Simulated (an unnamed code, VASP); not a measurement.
## Cross-check of TaC (Tantalcarbide) between VASP and the unnamed code

Wanted: the spread between two codes on one cell, functional and k mesh.

Program: the unnamed code. Level of theory: plane waves, with VASP 6.6.1 beside it; relaxation of cell and atoms at PBEsol. Results are calculated unless marked as measured.

### Step 1. Starting point

Symmetry: Fm-3m, No. 225, cubic system. The conventional cell has a = 4.454 Å, b = 4.454 Å, c = 4.454 Å, α = 90.00°, β = 90.00°, γ = 90.00°. Nearest to Ta lie 6 C at 2.23 Å. Nearest to C lie 6 Ta at 2.23 Å. Farther neighbours are not listed.

### Step 2. The unnamed code: relaxation of cell and atoms, PBEsol

The unnamed code runs on its default PAW (the set named soft_2) files.

The relaxed volume is the usual yardstick between codes: its relative difference is about their pressure difference at one cell divided by the bulk modulus.

Input file input.yaml:

```yaml
crystal:
  lattice:
    - [0.0, 2.227, 2.227]
    - [2.227, 0.0, 2.227]
    - [2.227, 2.227, 0.0]
  atoms:
    - { symbol: Ta, position: [0.0, 0.0, 0.0] }
    - { symbol: C, position: [0.5, 0.5, 0.5] }
hamiltonian:
  xc: pbesol
  pseudopotentials: { kind: paw }
kpoints:
  mp_grid: { grid: [10, 10, 10] }
scf:
  occupations: { method: methfessel_paxton, width: 0.1 }
relax:
  f_tol: 0.01
  max_steps: 60
  cell: { stress_tol: 0.05 }
output:
  forces: true
  stress: true
  write_density: true
  write_potential: true
  elf: true
  volumetric_format: npy
```

Command:

```sh
dft run input.yaml --threads 4 --pin off --max-ram 9216MiB --backend cpu --events-out ev --progress --plain --runs-dir out
```

Numbers of over 12 decimals in the logs are rounded to 6 here.

Output:

```text
Engine: dft, aarch64-unknown-linux-gnu
Pseudopotentials: kind: paw
Pseudopotential: Ta, paw, valence charge 13, recommended cutoff 420 eV (normal), Ta.paw
Pseudopotential: C, paw, valence charge 4, recommended cutoff 420 eV (normal), C.paw
Functional definition: PBEsol
  exchange = pbesol_x
  correlation = pbesol_c
Crystal: 2 atoms, lattice volume = 22.090 Å³
Basis set: ecut = 420 eV, 411 PW (Γ), exchange–correlation on 48×48×48 points (8 copies of the dense FFT grid, shifted against one another)
Bands: 13, of which v1, the nominal top of the filled ones, is band 9 counted from 1 (8 counted from 0)
Symmetry: 48 space group operations
Space group: Fm-3m (ITA 225), of the structure as read, at distance tolerance 2.8e-5 Å
k-points: 47 of 1000
Non-local potential: Ta, projectors of the file, l = 0: 3, l = 1: 2, l = 2: 2, l = 3: 1
Non-local potential: C, projectors of the file, l = 0: 2, l = 1: 2, l = 2: 1
PAW form: soft (Blöchl's): semilocal exchange-correlation on the pseudo side does not see the compensation charge
PAW frozen core: Ta, regenerated for the run's functional, and the local potential with it (the file was generated under x = pbe(κ = 0.804, μ = 0.219515), c = pbe(β = 0.066725))
PAW frozen core: C, regenerated for the run's functional, and the local potential with it (the file was generated under x = pbe(κ = 0.804, μ = 0.219515), c = pbe(β = 0.066725))
PAW one-centre angular grid: Ta, 590 points (default); XC on 64 Gauss nodes
PAW one-centre angular grid: C, 110 points (default); XC on 64 Gauss nodes
Initial density: superposition of atomic densities (neutral atoms: chi_scale 0, normalization atom), corrected by the library's trained network
Initial wavefunctions: pseudopotential atomic-orbital guess
Functional: x = pbesol(κ = 0.804, μ = 0.123457), c = pbesol(β = 0.046)
SCF iter   1: F=—  HF=-10054.556921 eV  |F-HF|=—  |Δ(HF+E_count)|=         —  Δρ=8.70e-3  dr2=2.01e-2  ethr=1.77e-3  ⟨swp⟩=5.4  Hψ=3189  notcnv=0
preconditioner: auto → none  [insulator: Δε(μ)=0.119 eV  Ē_g=10.292 eV  σ=0.100 eV  W_gap=0.55  n_scr=8 (ndim 8)  ℏωp=23.7 eV  f_vac=0.000  D(μ)=0.23/eV (n_scr^D=0)  ε∞_Penn≈6.3]
SCF iter   2: F=—  HF=-10054.552527 eV  |F-HF|=—  |Δ(HF+E_count)|=   4.39e-3  S|Δr|=    0.00e0  Δρ=3.01e-3  dr2=2.46e-3  ethr=1.18e-4  ⟨swp⟩=1.0  Hψ=988  notcnv=0
SCF iter   3: F=—  HF=-10054.552009 eV  |F-HF|=—  |Δ(HF+E_count)|=   5.18e-4  S|Δr|=    0.00e0  Δρ=4.25e-4  dr2=2.72e-5  ethr=1.45e-5  ⟨swp⟩=2.1  Hψ=760  notcnv=0
SCF iter   4: F=—  HF=-10054.552008 eV  |F-HF|=—  |Δ(HF+E_count)|=   1.18e-6  S|Δr|=    0.00e0  Δρ=6.12e-5  dr2=4.07e-7  ethr=1.60e-7  ⟨swp⟩=2.1  Hψ=753  notcnv=0
SCF iter   5: F=-10054.552008 eV  HF=-10054.552008 eV  |F-HF|=2.75e-10  |Δ(HF+E_count)|=   1.23e-7  S|Δr|=    0.00e0  Δρ=4.74e-6  dr2=1.71e-9  ethr=5.88e-10  ⟨swp⟩=8.3  Hψ=3244  notcnv=0
SCF 1 converged in 5 iterations: F = -10054.552008 eV  dr2 = 1.71e-9
  greatest PAW one-centre occupation: 1.000 electrons in one spin orbital (limit 2), on the Ta atom at site 0 (counted from 0), in its partial waves of l = 0
relax step   1: F+E_penalty+E_count = -10054.55200790 eV  Δ(F+E_penalty+E_count) = +0.000e0 eV  max|allowed force component| = 3.024e-30 eV/Å  Δτ_max = 0.0000 Å  P = -3.367 GPa  Ω = 22.090 Å³  (5 SCF iters, dr2 threshold 1.00e-7 eV, accepted)
[...]
relax step   2: F+E_penalty+E_count = -10054.55413895 eV  Δ(F+E_penalty+E_count) = -2.131e-3 eV  max|allowed force component| = 7.560e-31 eV/Å  Δτ_max = 0.0000 Å  P = +2.079 GPa  Ω = 21.743 Å³  energy of the carried Pulay correction = +6.567e-4 eV  (5 SCF iters, dr2 threshold 2.00e-7 eV, accepted)
[...]
relax step   3: F+E_penalty+E_count = -10054.55472176 eV  Δ(F+E_penalty+E_count) = -5.828e-4 eV  max|allowed force component| = 1.118e-30 eV/Å  Δτ_max = 0.0000 Å  P = -0.033 GPa  Ω = 21.874 Å³  energy of the carried Pulay correction = +4.073e-4 eV  (4 SCF iters, dr2 threshold 2.00e-7 eV, accepted)
[...]
relax step   4: F+E_penalty+E_count = -10054.55431356 eV  Δ(F+E_penalty+E_count) = +4.082e-4 eV  max|allowed force component| = 3.123e-30 eV/Å  Δτ_max = 0.0000 Å  P = -0.056 GPa  Ω = 21.874 Å³  stress off target by 5.65e-2 GPa  SCF on the basis re-selected at this cell (its energy is not comparable with the rows above)  (4 SCF iters)
[...]
relax step   5: F+E_penalty+E_count = -10054.55432093 eV  Δ(F+E_penalty+E_count) = -7.371e-6 eV  max|allowed force component| = 1.874e-30 eV/Å  Δτ_max = 0.0000 Å  P = -0.001 GPa  Ω = 21.871 Å³  energy of the carried Pulay correction = +6.743e-6 eV  (3 SCF iters, dr2 threshold 7.97e-9 eV, accepted)
[...]
relax step   6: F+E_penalty+E_count = -10054.55432093 eV  Δ(F+E_penalty+E_count) = -2.510e-10 eV  max|allowed force component| = 1.775e-30 eV/Å  Δτ_max = 0.0000 Å  P = -0.001 GPa  Ω = 21.871 Å³  stress off target by 8.65e-4 GPa  SCF on the basis re-selected at this cell (its energy is not comparable with the rows above)  (4 SCF iters)
basis re-selected at this cell: Δ(F+E_penalty+E_count) = -2.510e-10 eV, ΔP = -0.000 GPa vs the last step (what re-selecting the basis moved, of the pressure what is left beyond the Pulay correction that the steps carried, after the strain that the cell walked since its last selection, with what the two solves' SCF thresholds leave and, on support functions, any second-order correction that the steps lacked; it is no  [...]
SCF converged after 4 iterations
Stability not checked: this state was not tested for a lower state beside it, because cold or Methfessel-Paxton smearing, or corrected tetrahedra, fill the levels in a way that the test cannot read (fill_not_monotonic; see scf.lower_state_search)
Free energy (F): -10054.554321 eV
Harris-Foulkes:  -10054.554321 eV  (|F-HF|=0.00e0)
Internal energy: -10054.554588 eV  (E = F + TS)
E sigma→0 (E₀):  -10054.554388 eV
Entropy (-TS):   0.000268 eV (0.134 meV/atom)
Fermi energy:    19.997156 eV
--- Per-component energies (eV) ---
  E_band       = -62.484016
  E_kinetic    = 457.480295
  E_local      = -548.285688  (includes V_loc(G=0)·N_el)
  E_nonlocal   = 43.857912
  E_hartree    = 186.209436
  E_xc         = -266.521023
  E_vxc        = -265.532283  (∫ρ·V_xc dr)
  E_paw        = -8368.054259  (= ΣΔE_a)
  E_vpaw       = -122.423248  (= ΣTr[D̂ρ^β])
  E_aug_tail   = 0.000131  (compensation charges beyond the density's cutoff)
  E_ewald      = -1559.476140
  E_core_change = 0.234747  (= ΣΔE_core)
  E_smearing   = 0.000268  (= −TS)
  E_closure    = -0.000000  (closes the sum)
  Σ components = -10054.554321   (vs F -10054.554321, Δ=0.00e0)
--- Forces (eV/Å), atoms counted from 1 ---
  atom   1  Ta    -0.00000000     0.00000000     0.00000000
  atom   2  C      0.00000000     0.00000000    -0.00000000
  max |Σ_I F_I| component: 2.76e-30 eV/Å
--- Stress (GPa, compression-positive) ---
       -0.000865      -0.000000      -0.000000
       -0.000000      -0.000865       0.000000
       -0.000000      -0.000000      -0.000865
  P = ⅓ Tr σ = -0.0009 GPa (-0.009 kbar)
--- Band table (eV; the first three rows and the last of 47) ---
  k-point 0: bands = [... 5 lower, 18.7232, 18.7232, 18.7232, 19.6356, 19.6356, 19.6356, 20.7578, 20.7578]
  k-point 1: bands = [... 5 lower, 17.5315, 17.9857, 17.9857, 19.2851, 19.2851, 20.2545, 22.4106, 22.4106]
  k-point 2: bands = [... 5 lower, 15.7395, 16.5576, 16.5576, 19.9933, 19.9933, 20.8234, 24.7513, 24.7513]
  k-point 46: bands = [... 5 lower, 15.0410, 15.0602, 15.1384, 20.7835, 22.6344, 24.2867, 24.9923, 26.7295]
--- Relaxed structure (4 steps of the walk, 4 accepted, 2 SCFs on fresh bases) ---
  F+E_penalty+E_count = -10054.55432093 eV   max|allowed force component| = 1.775e-30 eV/Å   (the final SCF, on the basis selected at the relaxed cell)
  cell:  # Å, volume = 21.8706 Å³
    - [0, 2.219610, 2.219610]
    - [2.219610, 0, 2.219610]
    - [2.219610, 2.219610, 0]
  atoms:
    - { symbol: Ta, position: [0, 0, 0] }
    - { symbol: C, position: [0.5, 0.5, 0.5] }
```

Wall time 1.7 s (4 threads of Arm Neoverse V2, shared host); peak memory 0.3 GiB.

### Step 3. VASP: relaxation of cell and atoms, PBEsol

The same cell, functional, mesh and smearing now go to VASP, with its own data sets and cutoff.

Lines of VASP's logs that name or quote its potential files are left out.

Input file INCAR:

```
SYSTEM = TaC
PREC = Accurate
ENCUT = 520
EDIFF = 1E-06
NELM = 100
ISMEAR = 1
SIGMA = 0.1
LREAL = .FALSE.
ALGO = Normal
GGA = PS
NBANDS = 13
LORBIT = 11
LWAVE = .FALSE.
LCHARG = .FALSE.
KPAR = 2
IBRION = 2
NSW = 50
ISIF = 3
EDIFFG = -0.01
```

Input file POSCAR:

```
TaC
1.0
    0.0000000000      2.2270000000      2.2270000000
    2.2270000000      0.0000000000      2.2270000000
    2.2270000000      2.2270000000      0.0000000000
Ta C
1 1
Direct
    0.0000000000      0.0000000000      0.0000000000
    0.5000000000      0.5000000000      0.5000000000
```

Input file KPOINTS:

```
Automatic mesh
0
Gamma
10 10 10
0 0 0
```

PAW data sets: Ta_pv and C (PBE family, release 64).

Command:

```sh
mpirun -np 2 vasp_std
```

Output:

```text
[banner, memory and clock lines left out]
running    2 mpi-ranks, on    1 nodes
 distrk:  each k-point on    1 cores,    2 groups
 distr:  one band on    1 cores,    1 groups

 POSCAR found type information on POSCAR TaC
 POSCAR found :  2 types and       2 ions
|                                                                             |
|               ----> ADVICE to this user running VASP <----                  |
|                                                                             |
|     You enforced a specific xc type in the INCAR file but a different       |
|     [... a line on the potential file left out ...]
|     I HOPE YOU KNOW WHAT YOU ARE DOING!                                     |
|                                                                             |

 LDA part: xc-table for (Slater+PW92), standard interpolation
 POSCAR, INCAR and KPOINTS ok, starting setup
 FFT: planning ... GRIDC
 FFT: planning ... GRID_SOFT
 FFT: planning ... GRID
 WAVECAR not read
 entering main loop
       N       E                     dE             d eps       ncg     rms          rms(c)
DAV:   1     0.800953278668E+02    0.80095E+02   -0.78854E+03  1222   0.112E+03
DAV:   2    -0.240806469225E+02   -0.10418E+03   -0.99498E+02  1492   0.297E+02
DAV:   3    -0.267551012452E+02   -0.26745E+01   -0.26518E+01  1467   0.442E+01
DAV:   4    -0.267723537848E+02   -0.17253E-01   -0.17249E-01  1362   0.384E+00
DAV:   5    -0.267724671380E+02   -0.11335E-03   -0.11335E-03  1435   0.284E-01    0.248E+01
DAV:   6    -0.236087391033E+02    0.31637E+01   -0.84789E+00  1393   0.258E+01    0.936E+00
DAV:   7    -0.235651840290E+02    0.43555E-01   -0.37397E-01  1402   0.487E+00    0.598E+00
DAV:   8    -0.235366950576E+02    0.28489E-01   -0.10803E-01  1432   0.245E+00    0.108E+00
DAV:   9    -0.235315727092E+02    0.51223E-02   -0.14268E-02  1407   0.754E-01    0.123E-01
DAV:  10    -0.235315228175E+02    0.49892E-04   -0.68454E-04  1542   0.315E-01    0.323E-02
DAV:  11    -0.235314999010E+02    0.22916E-04   -0.45956E-05  1457   0.682E-02    0.880E-03
DAV:  12    -0.235314996716E+02    0.22941E-06   -0.61693E-06  1382   0.215E-02
   1 F= -.23531500E+02 E0= -.23531604E+02  d E =-.235315E+02
 curvature:   0.00 expect dE= 0.000E+00 dE for cont linesearch  0.000E+00
 trial: gam= 0.00000 g(F)=  0.366E-65 g(S)=  0.897E-02 ort = 0.000E+00 (trialstep = 0.100E+01)
 search vector abs. value=  0.897E-02
 bond charge predicted
       N       E                     dE             d eps       ncg     rms          rms(c)
DAV:   1    -0.235638951785E+02   -0.32395E-01   -0.12713E+00  1222   0.142E+01    0.236E+00
DAV:   2    -0.235332900001E+02    0.30605E-01   -0.39613E-02  1437   0.245E+00    0.830E-01
DAV:   3    -0.235253210559E+02    0.79689E-02   -0.14220E-02  1382   0.123E+00    0.125E-01
DAV:   4    -0.235249689757E+02    0.35208E-03   -0.10341E-03  1522   0.360E-01    0.116E-01
DAV:   5    -0.235250033654E+02   -0.34390E-04   -0.74446E-05  1622   0.796E-02    0.110E-02
DAV:   6    -0.235250031619E+02    0.20346E-06   -0.32152E-06  1367   0.159E-02
   2 F= -.23525003E+02 E0= -.23525086E+02  d E =0.649651E-02
 trial-energy change:    0.006497  1 .order    0.006602   -0.008969    0.022173
 step:   0.2922(harm=  0.2880)  dis= 0.00000  next Energy=   -23.532813 (dE=-0.131E-02)
 bond charge predicted
       N       E                     dE             d eps       ncg     rms          rms(c)
DAV:   1    -0.235524611067E+02   -0.27458E-01   -0.64713E-01  1222   0.103E+01    0.166E+00
DAV:   2    -0.235369440751E+02    0.15517E-01   -0.20368E-02  1442   0.173E+00    0.581E-01
DAV:   3    -0.235330419924E+02    0.39021E-02   -0.69163E-03  1387   0.824E-01    0.982E-02
DAV:   4    -0.235328187668E+02    0.22323E-03   -0.61373E-04  1477   0.281E-01    0.795E-02
DAV:   5    -0.235328263683E+02   -0.76014E-05   -0.41320E-05  1630   0.591E-02    0.885E-03
DAV:   6    -0.235328259513E+02    0.41694E-06   -0.20223E-06  1215   0.120E-02
   3 F= -.23532826E+02 E0= -.23532924E+02  d E =-.132628E-02
 curvature:  -0.14 expect dE=-0.465E-10 dE for cont linesearch -0.465E-10
 trial: gam= 0.00000 g(F)=  0.501E-64 g(S)=  0.323E-09 ort =-0.170E-05 (trialstep = 0.858E+00)
 search vector abs. value=  0.423E-09
 reached required accuracy - stopping structural energy minimisation
```

OUTCAR, selected parts (step 3):

```text
ion  position               nearest neighbor table
   1  0.000  0.000  0.000-   2 2.23   2 2.23   2 2.23   2 2.23   2 2.23   2 2.23
   2  0.500  0.500  0.500-   1 2.23   1 2.23   1 2.23   1 2.23   1 2.23   1 2.23

  LATTYP: Found a face centered cubic cell.
 ALAT       =     4.4540000000

 Subroutine GETGRP returns: Found 48 space group operations
 (whereof 48 operations were pure point group operations)

The static configuration has the point symmetry O_h .

 Found     47 irreducible k-points:

   k-points           NKPTS =     47   k-points in BZ     NKDIM =     47   number of bands    NBANDS=     13

   dimension x,y,z NGX =    24 NGY =   24 NGZ =   24
   dimension x,y,z NGXF=    48 NGYF=   48 NGZF=   48

   ENCUT  =  520.0 eV  38.22 Ry    6.18 a.u.   5.86  5.86  5.86*2*pi/ulx,y,z

   NELECT =      15.0000    total number of electrons

 k-points in reciprocal lattice and weights: Automatic mesh
   0.00000000  0.00000000  0.00000000       0.001
   0.10000000  0.00000000  0.00000000       0.008
   0.20000000  0.00000000  0.00000000       0.008
   0.30000000  0.00000000  0.00000000       0.008
   0.40000000  0.00000000  0.00000000       0.008
   0.50000000  0.00000000  0.00000000       0.004
   0.10000000  0.10000000  0.00000000       0.006
   0.20000000  0.10000000  0.00000000       0.024
   0.30000000  0.10000000  0.00000000       0.024
[...]
-0.30000000  0.40000000  0.20000000       0.024
  -0.30000000  0.50000000  0.20000000       0.012

 average (electrostatic) potential at core
       1 -34.8989       2 -46.8386

 E-fermi :   8.2199

 k-point     1 :       0.0000    0.0000    0.0000
  band No.  band energies     occupation
    ...
      6       6.9503      2.00000
      7       6.9503      2.00000
      8       7.8801      2.00002
      9       7.8801      2.00002
     10       7.8801      2.00002
     11       8.9750     -0.00000
     12       8.9750     -0.00000
     13      15.0293      0.00000

 k-point     2 :       0.1000    0.0000    0.0000
  band No.  band energies     occupation
    ...
      5       5.7647      2.00000
      6       6.2193      2.00000
      7       6.2193      2.00000
      8       7.5125      2.00000
      9       7.5125      2.00000
     10       8.4926     -0.00079
     11      10.6405      0.00000
     12      10.6405      0.00000
     13      15.5532      0.00000

 k-point     3 :       0.2000    0.0000    0.0000
  band No.  band energies     occupation
    ...
      5       3.9729      2.00000
      6       4.7938      2.00000
      7       4.7938      2.00000
      8       8.2173      1.04436
      9       8.2173      1.04436
     10       9.0589     -0.00000
     11      12.9855      0.00000
     12      12.9855      0.00000
     13      16.6331      0.00000

  Total        0.0000668      0.0000668      0.0000668      0.0000000     -0.0000000      0.0000000
  in kB        0.0048799      0.0048799      0.0048799      0.0000000     -0.0000000      0.0000000
  external PRESSURE =       0.0048799 kB  Pullay stress =       0.0000000 kB

  energy-cutoff  :      520.00
  volume of cell :       21.93
      direct lattice vectors                 reciprocal lattice vectors
     0.000000000  2.221473828  2.221473828    -0.225075800  0.225075800  0.225075800
     2.221473828  0.000000000  2.221473828     0.225075800 -0.225075800  0.225075800
     2.221473828  2.221473828  0.000000000     0.225075800  0.225075800 -0.225075800

 POSITION                                       TOTAL-FORCE (eV/Angst)
 -----------------------------------------------------------------------------------
      0.00000      0.00000      0.00000        -0.000000     -0.000000     -0.000000
      2.22147      2.22147      2.22147         0.000000      0.000000      0.000000
 -----------------------------------------------------------------------------------
    total drift:                                0.000000     -0.000000     -0.000000

  FREE ENERGIE OF THE ION-ELECTRON SYSTEM (eV)
  ---------------------------------------------------
  free  energy   TOTEN  =       -23.5328259513 eV

  energy  without entropy=      -23.5331191089  energy(sigma->0) =      -23.53292367

 reached required accuracy - stopping structural energy minimisation

 total charge
# of ion       s       p       d       tot
------------------------------------------
    1        0.302   6.281   2.414   8.997
    2        0.860   1.578   0.000   2.438
--------------------------------------------------
tot          1.162   7.859   2.414  11.435

[... 3 further parts left out ...]
```

CONTCAR:

```
TaC
   1.00000000000000
     0.0000000000000000    2.2214738278038184    2.2214738278038184
     2.2214738278038184    0.0000000000000000    2.2214738278038184
     2.2214738278038184    2.2214738278038184    0.0000000000000000
  Ta              C
     1     1
Direct
     0.0000000000000000    0.0000000000000000    0.0000000000000000
     0.5000000000000000    0.5000000000000000    0.5000000000000000
```

This run has no spin polarisation. Its electron count is odd, so without a moment it is a metal by construction.

### Step 4. Comparison

Known differences besides the PAW data sets themselves: both relaxations stop at a tolerance, which leaves soft axes loose, and VASP keeps its plane-wave basis; the data sets hold 17 valence electrons in the unnamed code (default PAW (the set named soft_2) files) and 15 in VASP; the cutoff is 420 eV in the unnamed code and 520 eV in VASP; the unnamed code makes its cores anew for this functional, VASP keeps those of its PBE data sets; VASP leaves aspherical gradient terms in its spheres out (LASPH is not set), the unnamed code keeps them; the unnamed code adds a Pulay correction to the stress that steers its cell, VASP none. Total energies have different zeros and are not compared.

Both answers:

```tsv
quantity	unnamed code	VASP	difference
volume (Å³)	21.87	21.93	-0.25 %
edge a after relaxation, in the typed setting (Å)	3.139	3.142	-0.08 %
```

The walks stopped with 0.00 GPa left in the unnamed code and 0.00 GPa in VASP; each walk ends within a tolerance, so the volume difference is uncertain by about these residues over the bulk modulus, most in soft cells.

### Step 5. Results

| Quantity | Value |
| --- | --- |
| difference in volume (relaxation of cell and atoms, PBEsol) | -0.25 % |

In words: The difference in volume is -0.25 % (relaxation of cell and atoms, PBEsol), within the 1.2 % picked in this series as the mark of a large difference, as far as the stopping tolerances let one tell. Differences of this kind measure data sets and numerical settings, not the functional's error against experiment.

[Lines on the potential files, build, host, timing and source positions are cut from VASP's logs without a mark.]

[Logs are printed without paths, hosts, clocks, repeated set-up lines and the standing remarks that a program may print on its own settings, such as how far it seeks lower states.]

[Hosts, paths, dates, database ids (printed as entryN), source tags and the programs' standing remarks are cut or masked in the printed files.]
